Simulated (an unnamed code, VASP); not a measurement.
# NiO in two plane-wave programs

Aim: how closely do two programs agree when they are given the same cell, functional and k mesh? The structure shown is the end of the unnamed-code relaxation below.

Method: plane waves, with VASP 6.6.1 beside it; HSE06, in the unnamed code.

**1. Set-up**

It takes space group Fm-3m (No. 225, cubic). Conventional cell: a = 4.175 Å, b = 4.175 Å, c = 4.175 Å, α = 90.00°, β = 90.00°, γ = 90.00°. Ni has 6 O at 2.09 Å nearest. Nearest to O lie 6 Ni at 2.09 Å. Farther neighbours and most contacts between anions are not listed. That group holds within 0.01 Å; judged at 0.001 Å it is R-3m (No. 166).

Coordinates:

```cif
data_structure
_symmetry_space_group_name_H-M 'P 1'
_symmetry_Int_Tables_number 1
_cell_length_a 5.1053
_cell_length_b 5.1053
_cell_length_c 5.1053
_cell_angle_alpha 33.644
_cell_angle_beta 33.644
_cell_angle_gamma 33.644
_cell_volume 36.39
loop_
_atom_site_label
_atom_site_type_symbol
_atom_site_fract_x
_atom_site_fract_y
_atom_site_fract_z
_atom_site_occupancy
Ni1 Ni 0.00000 0.00000 0.00000 1
Ni2 Ni 0.50000 0.50000 0.50000 1
O3 O 0.25000 0.25000 0.25000 1
O4 O 0.75000 0.75000 0.75000 1
```

**2. The unnamed code: relaxation, HSE06**

The unnamed code runs on its default PAW (the set named soft_2) files.

This run makes the geometry at which the two programs are then compared.

input.yaml

```yaml
crystal:
  lattice:
    - [2.085901641, 2.085901641, 4.171803283]
    - [4.171803283, 2.085901641, 2.085901641]
    - [2.085901641, 4.171803283, 2.085901641]
  atoms:
    - { symbol: Ni, position: [0.0, 0.0, 0.0], spin: 1.5 }
    - { symbol: Ni, position: [0.5, 0.5, 0.5], spin: -1.5 }
    - { symbol: O, position: [0.25, 0.25, 0.25] }
    - { symbol: O, position: [0.75, 0.75, 0.75] }
magnetization:
  spin_polarized: true
kpoints:
  mp_grid: { grid: [6, 6, 6] }
scf:
  occupations: { method: fermi_dirac, width: 0.05 }
hamiltonian:
  xc: hse06
  pseudopotentials: { kind: paw }
output:
  forces: true
  stress: true
relax:
  f_tol: 0.01
  max_steps: 60
  cell: {}
```

The run is started by

```
dft run input.yaml --threads 4 --pin off --max-ram 8192MiB --backend cpu --events-out ev --progress --plain --runs-dir out
```

Numbers of over 12 decimals in the logs are rounded to 6 here.

Output:

```text
basis.fft_grid_basis auto: the FFT boxes are laid along the combinations [[1, 0, -1], [0, 1, -1], [0, 0, 1]] of the cell's own vectors, 2.950, 2.950 and 5.109 Å long. The dense box has 20×20×36 points. Along the cell's own vectors, as sized, it would have 36×36×36, 3.24 times as many. Of the 12 symmetry operations that the crystal satisfies within crystal.symmetry.tolerance (time reversal apart; of a slab, those that [...]
Engine: dft, aarch64-unknown-linux-gnu
Pseudopotentials: kind: paw
Pseudopotential: Ni, paw, valence charge 18, recommended cutoff 420 eV (normal), Ni.paw
Pseudopotential: O, paw, valence charge 6, recommended cutoff 420 eV (normal), O.paw
Functional definition: HSE06
  parameter a = 0.25
  parameter omega = 0.11/bohr
  exchange = pbe_x - a*pbe_x_sr(omega) + a*exact_x_sr(omega)
  correlation = pbe_c
Crystal: 4 atoms, lattice volume = 36.303 Å³
Basis set: ecut = 420 eV, 683 PW (Γ), FFT grids on a1−a3, a2−a3, a3, exchange–correlation on 40×40×72 points (8 copies of the dense FFT grid, shifted against one another)
Bands: 31, of which v1, the nominal top of the filled ones, is band 24 counted from 1 (23 counted from 0)
Symmetry: 12 space group operations
Space group: R-3m (ITA 166), of the structure as read, at distance tolerance 3.3e-5 Å
Magnetic group: BNS 166.102 (UNI 1332), of the structure as read, at distance tolerance 3.3e-5 Å
k-points: 32 of 216
Non-local potential: Ni, projectors of the file, l = 0: 3, l = 1: 2, l = 2: 3, l = 3: 1
Non-local potential: O, projectors of the file, l = 0: 2, l = 1: 2, l = 2: 1
PAW form: soft (Blöchl's): semilocal exchange-correlation on the pseudo side does not see the compensation charge
PAW frozen core: Ni, regenerated for the run's functional, and the local potential with it (the file was generated under x = pbe(κ = 0.804, μ = 0.219515), c = pbe(β = 0.066725))
PAW frozen core: O, regenerated for the run's functional, and the local potential with it (the file was generated under x = pbe(κ = 0.804, μ = 0.219515), c = pbe(β = 0.066725))
PAW one-centre angular grid: Ni, 590 points (default); XC on 96 Gauss nodes
PAW one-centre angular grid: O, 110 points (default); XC on 96 Gauss nodes
Initial density: superposition of atomic densities (chi_scale 0.1, normalization cell, long waves kept (reshape's long-wave potential 0.00 eV rms))
Starting moments: Σ|m| = 3 μB on 2 of 4 sites
Starting magnetic order: antiferromagnet; a translation exchanges its spin sublattices: spin-degenerate at every k-point
Initial wavefunctions: pseudopotential atomic-orbital guess
Functional: x = pbe(κ = 0.804, μ = 0.219515), c = pbe(β = 0.066725), warm-up for x = pbe(κ = 0.804, μ = 0.219515) + 0.25 (exact − pbe) at short range (hse, ω = 0.207870 Å⁻¹), c = pbe(β = 0.066725); HSE06 as pw.x's `hse` composes it (authors' and Libxc's form: `xc: wpbeh`)
the translation (0.5, 0.5, 0.5) carries every atom to within crystal.symmetry.tolerance of an atom of its element with the starting moment reversed, but both spin channels are solved: under a hybrid functional one channel is solved only in a run's one SCF, and this solve is one of several that its run makes
SCF iter   1: F=—  HF=-12818.052709 eV  |F-HF|=—  |Δ(HF+E_count)|=         —  Δρ=2.52e-1 (↑2.52e-1 ↓2.52e-1)  dr2=5.39e1  dr2_m=5.10e0  M=0.000 μB ∫|m|=0.689 μB  β_m=0.30  ethr=1.00e-1  ⟨swp⟩=5.6  Hψ=5402  notcnv=0
preconditioner: auto → Kerker (q_TF=auto, 2.858 Å⁻¹)  [metal: Δε(μ)=0.012 eV  Ē_g=13.105 eV  σ=0.050 eV  W_gap=0.06  n_scr=16 (ndim 8)  ℏωp=34.9 eV  f_vac=0.000  D(μ)=3.63/eV (n_scr^D=36)]
spin=Collinear: Kerker preconditioning applied to the charge; magnetization (m = ρ↑ − ρ↓) channel mixes plain (no charge-response kernel on spin).
iter 2 solved again at ethr=1.75e-3 eV; its pass at ethr=1.00e-1 eV (dr2=8.42e-1 eV) is discarded
SCF iter   2: F=—  HF=-12811.865465 eV  |F-HF|=—  |Δ(HF+E_count)|=    6.19e0  Δρ=5.82e-2 (↑5.82e-2 ↓5.82e-2)  dr2=9.12e-1  dr2_m=2.64e-1  M=-0.000 μB ∫|m|=2.208 μB  β_m=1.00  ethr=1.75e-3  ⟨swp⟩=4.3  Hψ=9066  notcnv=0  defer=16
preconditioner: auto → none  [insulator: Δε(μ)=0.245 eV  Ē_g=12.111 eV  σ=0.050 eV  W_gap=0.83  n_scr=16 (ndim 8)  ℏωp=34.9 eV  f_vac=0.000  D(μ)=0.32/eV (n_scr^D=0)]
SCF iter   3: F=—  HF=-12811.472461 eV  |F-HF|=—  |Δ(HF+E_count)|=   3.93e-1  Δρ=3.10e-2 (↑3.09e-2 ↓3.10e-2)  dr2=3.04e-1  dr2_m=3.92e-2  M=0.000 μB ∫|m|=2.404 μB  β_m=1.00  ethr=1.75e-3  ⟨swp⟩=3.2  Hψ=4820  notcnv=0  defer=10
[...]
SCF iter   4: F=—  HF=-12810.616212 eV  |F-HF|=—  |Δ(HF+E_count)|=   1.80e-7  Δρ=5.30e-6 (↑5.30e-6 ↓5.30e-6)  dr2=2.01e-8  dr2_m=2.85e-10  M=0.000 μB ∫|m|=3.674 μB  β_m=0.53  ethr=4.20e-11  ⟨swp⟩=3.1  Hψ=8748  notcnv=0  defer=36
SCF iter   5: F=—  HF=-12810.616212 eV  |F-HF|=—  |Δ(HF+E_count)|=   7.77e-9  Δρ=1.43e-6 (↑1.43e-6 ↓1.43e-6)  dr2=1.00e-9  dr2_m=3.48e-10  M=0.000 μB ∫|m|=3.674 μB  β_m=0.77  ethr=4.12e-11  ⟨swp⟩=4.9  Hψ=5316  notcnv=0  defer=42
SCF iter   6: F=—  HF=-12810.616212 eV  |F-HF|=—  |Δ(HF+E_count)|=   1.40e-9  Δρ=1.16e-6 (↑1.16e-6 ↓1.16e-6)  dr2=1.41e-9  dr2_m=4.76e-11  M=0.000 μB ∫|m|=3.674 μB  β_m=0.72  ethr=2.01e-12 (applied; sched 1.84e-12)  ⟨swp⟩=5.1  Hψ=5416  notcnv=0  defer=60
[...]
SCF iter   3: F=—  HF=-12810.616213 eV  |F-HF|=—  |Δ(HF+E_count)|=  9.82e-11  Δρ=5.49e-7 (↑5.49e-7 ↓5.44e-7)  dr2=1.74e-10  dr2_m=3.31e-11  M=0.000 μB ∫|m|=3.674 μB  β_m=0.69  ethr=1.47e-12 (applied; sched 1.00e-12)  ⟨swp⟩=3.5  Hψ=3759  notcnv=0
SCF iter   4: F=—  HF=-12810.616213 eV  |F-HF|=—  |Δ(HF+E_count)|=  1.36e-10  Δρ=7.06e-7 (↑7.06e-7 ↓6.96e-7)  dr2=4.66e-10  dr2_m=3.10e-11  M=0.000 μB ∫|m|=3.674 μB  β_m=0.67  ethr=1.69e-12 (applied; sched 1.00e-12)  ⟨swp⟩=3.5  Hψ=4422  notcnv=0  recentre
SCF iter   5: F=—  HF=-12810.616213 eV  |F-HF|=—  |Δ(HF+E_count)|=  5.46e-12  Δρ=5.35e-7 (↑5.35e-7 ↓5.30e-7)  dr2=1.49e-10  dr2_m=4.96e-11  M=0.000 μB ∫|m|=3.674 μB  β_m=0.83  ethr=1.47e-12 (applied; sched 1.00e-12)  ⟨swp⟩=3.9  Hψ=3939  notcnv=0
Mixer restart at iter 5: flushing history
SCF iter   6: F=—  HF=-12810.616213 eV  |F-HF|=—  |Δ(HF+E_count)|=  2.64e-10  Δρ=2.42e-7 (↑1.76e-7 ↓2.42e-7)  dr2=4.15e-11  dr2_m=2.62e-12  M=0.000 μB ∫|m|=3.674 μB  β_m=0.83  ethr=1.47e-12 (applied; sched 1.00e-12)  ⟨swp⟩=3.4  Hψ=3734  notcnv=0
SCF iter   7: F=—  HF=-12810.616213 eV  |F-HF|=—  |Δ(HF+E_count)|=  5.64e-11  Δρ=4.62e-7 (↑3.63e-7 ↓4.62e-7)  dr2=1.61e-10  dr2_m=3.85e-12  M=0.000 μB ∫|m|=3.674 μB  β_m=0.61  ethr=1.47e-12 (applied; sched 1.00e-12)  ⟨swp⟩=3.1  Hψ=3919  notcnv=0  recentre
SCF iter   8: F=-12810.616213 eV  HF=-12810.616213 eV  |F-HF|=1.82e-11  |Δ(HF+E_count)|=  3.82e-11  Δρ=2.00e-7 (↑1.51e-7 ↓2.00e-7)  dr2=2.12e-11  dr2_m=2.63e-12  M=0.000 μB ∫|m|=3.674 μB  ethr=1.32e-12 (applied; sched 1.00e-12)  ⟨swp⟩=3.0  Hψ=3750  notcnv=0
SCF 13 converged in 8 iterations: F = -12810.616213 eV  dr2 = 2.12e-11
  Residual-converged pass: ⟨swp⟩=3.0  Hψ=4400  notcnv=0  max |occ|·‖R‖ = 1.3e-7 eV (tolerance 1.3e-7 eV)  dr2=2.38e-11  dr2_m=2.61e-12  dr2_onsite=8.12e-12  max |Δocc| = 0.0e0
hybrid outer 2: dexx = +1.430e-10 eV, tail = 6.47e-11 eV, Δε = 2.93e-5 eV (about 4.30e-6 eV left of the loop's levels), ΔF = 2.02e-8 eV/Å (tail 1.62e-4)
this state was not tested for a lower state beside it, because the functional holds exact exchange (a hybrid, or Hartree-Fock), whose exchange loop this test does not read (fock_operator); the stability check (scf.self_checks: high) cannot read this state: a pseudopotential is PAW: the check reads norm-conserving sets alone
relax step   4: F+E_penalty+E_count = -12810.61621262 eV  Δ(F+E_penalty+E_count) = -3.781e-4 eV  max|allowed force component| = 2.655e-7 eV/Å  Δτ_max = 0.0000 Å  P = +0.015 GPa  Ω = 36.386 Å³  stress off target by 1.62e-2 GPa  SCF on the basis re-selected at this cell (its energy is not comparable with the rows above)  (15 SCF iters)
basis re-selected at this cell: Δ(F+E_penalty+E_count) = -3.781e-4 eV, ΔP = +0.010 GPa vs the last step (what re-selecting the basis moved, of the pressure what is left beyond the Pulay correction that the steps carried, after the strain that the cell walked since its last selection, with what the two solves' SCF thresholds leave and, on support functions, any second-order correction that the steps lacked; it is no m [...]
hybrid SCF converged: 2 outer / 15 inner (+0 warm-up), last move |dexx| = 1.43e-10 eV, tail = 6.47e-11 eV
Magnetization: 0.0000 μB (24.0000 up, 24.0000 down)
Absolute magnetization: 3.6713 μB (∫|ρ↑−ρ↓|, with the PAW one-centre terms)
Spin contamination: 1.9245 ħ² per cell (⟨S²⟩ above its minimum at these occupations)
Per-site moments (μB) at R_I (Å): [(1.679152, 0.861088), (-1.679153, 0.861088), (1.0486473658711293e-7, 0.861088), (1.0486473640789029e-7, 0.861088)]
Free energy (F): -12810.616213 eV
Frozen-core exchange: fock
Harris-Foulkes:  -12810.616213 eV  (|F-HF|=1.82e-11)
Internal energy: -12810.616213 eV  (E = F + TS)
E sigma→0 (E₀):  -12810.616213 eV
Fermi energy:    14.512402 eV
--- Per-component energies (eV) ---
  E_band       = -810.614682
  E_kinetic    = 902.916612
  E_local      = -7990.174893  (includes V_loc(G=0)·N_el)
  E_nonlocal   = 1388.102527
  E_hartree    = 3291.764884
  E_xc         = -250.708634
  E_vxc        = -318.677506  (∫ρ·V_xc dr)
  E_exx        = -234.148297  (= α·E_x^exact, valence–valence)
  E_paw        = -3413.222383  (= ΣΔE_a)
  E_vpaw       = -908.020470  (= ΣTr[D̂ρ^β])
  E_aug_tail   = 0.006187  (compensation charges beyond the density's cutoff)
  E_ewald      = -6504.666357
  E_core_change = -0.485859  (= ΣΔE_core)
  E_smearing   = -0.000000  (= −TS)
  E_closure    = 0.000000  (closes the sum)
  Σ components = -12810.616213   (vs F -12810.616213, Δ=1.82e-12)
--- Forces (eV/Å), atoms counted from 1 ---
  atom   1  Ni     0.00000000    -0.00000000    -0.00000000
  atom   2  Ni     0.00000000     0.00000000     0.00000000
  atom   3  O     -0.00000027    -0.00000027    -0.00000027
  atom   4  O      0.00000027     0.00000027     0.00000027
  max |Σ_I F_I| component: 0.00e0 eV/Å
--- Stress (GPa, compression-positive) ---
        0.014558      -0.001602      -0.001602
       -0.001602       0.014558      -0.001602
       -0.001602      -0.001602       0.014558
  P = ⅓ Tr σ = 0.0146 GPa (0.146 kbar)
--- Band table (eV; the first three rows and the last of 64) ---
  k-point 0 ↑: bands = [... 20 lower, 10.8482, 11.2350, 11.4964, 11.4964, 16.7448, 17.7217, 17.7217, 20.6338]
  k-point 1 ↑: bands = [... 20 lower, 10.9995, 11.2984, 11.7167, 11.7207, 17.1903, 17.6657, 18.5815, 22.2670]
  k-point 2 ↑: bands = [... 20 lower, 10.8243, 11.1365, 11.5165, 11.8515, 17.3650, 17.5986, 21.3133, 24.0892]
  k-point 31 ↓: bands = [... 20 lower, 10.9070, 11.0621, 12.2351, 12.2351, 17.4671, 17.4671, 19.4961, 19.7329]
  guard bands above this table: 3 of the run's 31 bands. The solve was not asked for them (output.publish_guard_bands: true or output.eigenvalues: true publishes all)
--- Relaxed structure (3 steps of the walk, 3 accepted, 1 SCFs on fresh bases) ---
  F+E_penalty+E_count = -12810.61621262 eV   max|allowed force component| = 2.655e-7 eV/Å   (the final SCF, on the basis selected at the relaxed cell)
  cell:  # Å, volume = 36.3855 Å³
    - [2.081603, 2.081603, 4.171049]
    - [4.171049, 2.081603, 2.081603]
    - [2.081603, 4.171049, 2.081603]
  atoms:
    - { symbol: Ni, position: [0, 0, 0] }
    - { symbol: Ni, position: [0.500000, 0.500000, 0.500000] }
    - { symbol: O, position: [0.250000, 0.250000, 0.250000] }
    - { symbol: O, position: [0.750000, 0.750000, 0.750000] }
```

Run time: 2.4 min. Hardware: 4 threads of Arm Neoverse V2, shared host; peak memory 1.7 GiB.

Reading the cycles: dr2 is the Hartree energy of the density residual (eV), the measure of convergence; HF is the Harris–Foulkes estimate of the energy, which meets the free energy F at convergence.

[end of part 1 of 2]

[Lines on the potential files, build, host, timing and source positions are cut from VASP's logs without a mark.]

[Logs are printed without paths, hosts, clocks, repeated set-up lines and the standing remarks that a program may print on its own settings, such as how far it seeks lower states.]

[Hosts, paths, dates, database ids (printed as entryN), source tags and the programs' standing remarks are cut or masked in the printed files.]

[VASP runs that did not converge can be left out without a line of their own.]
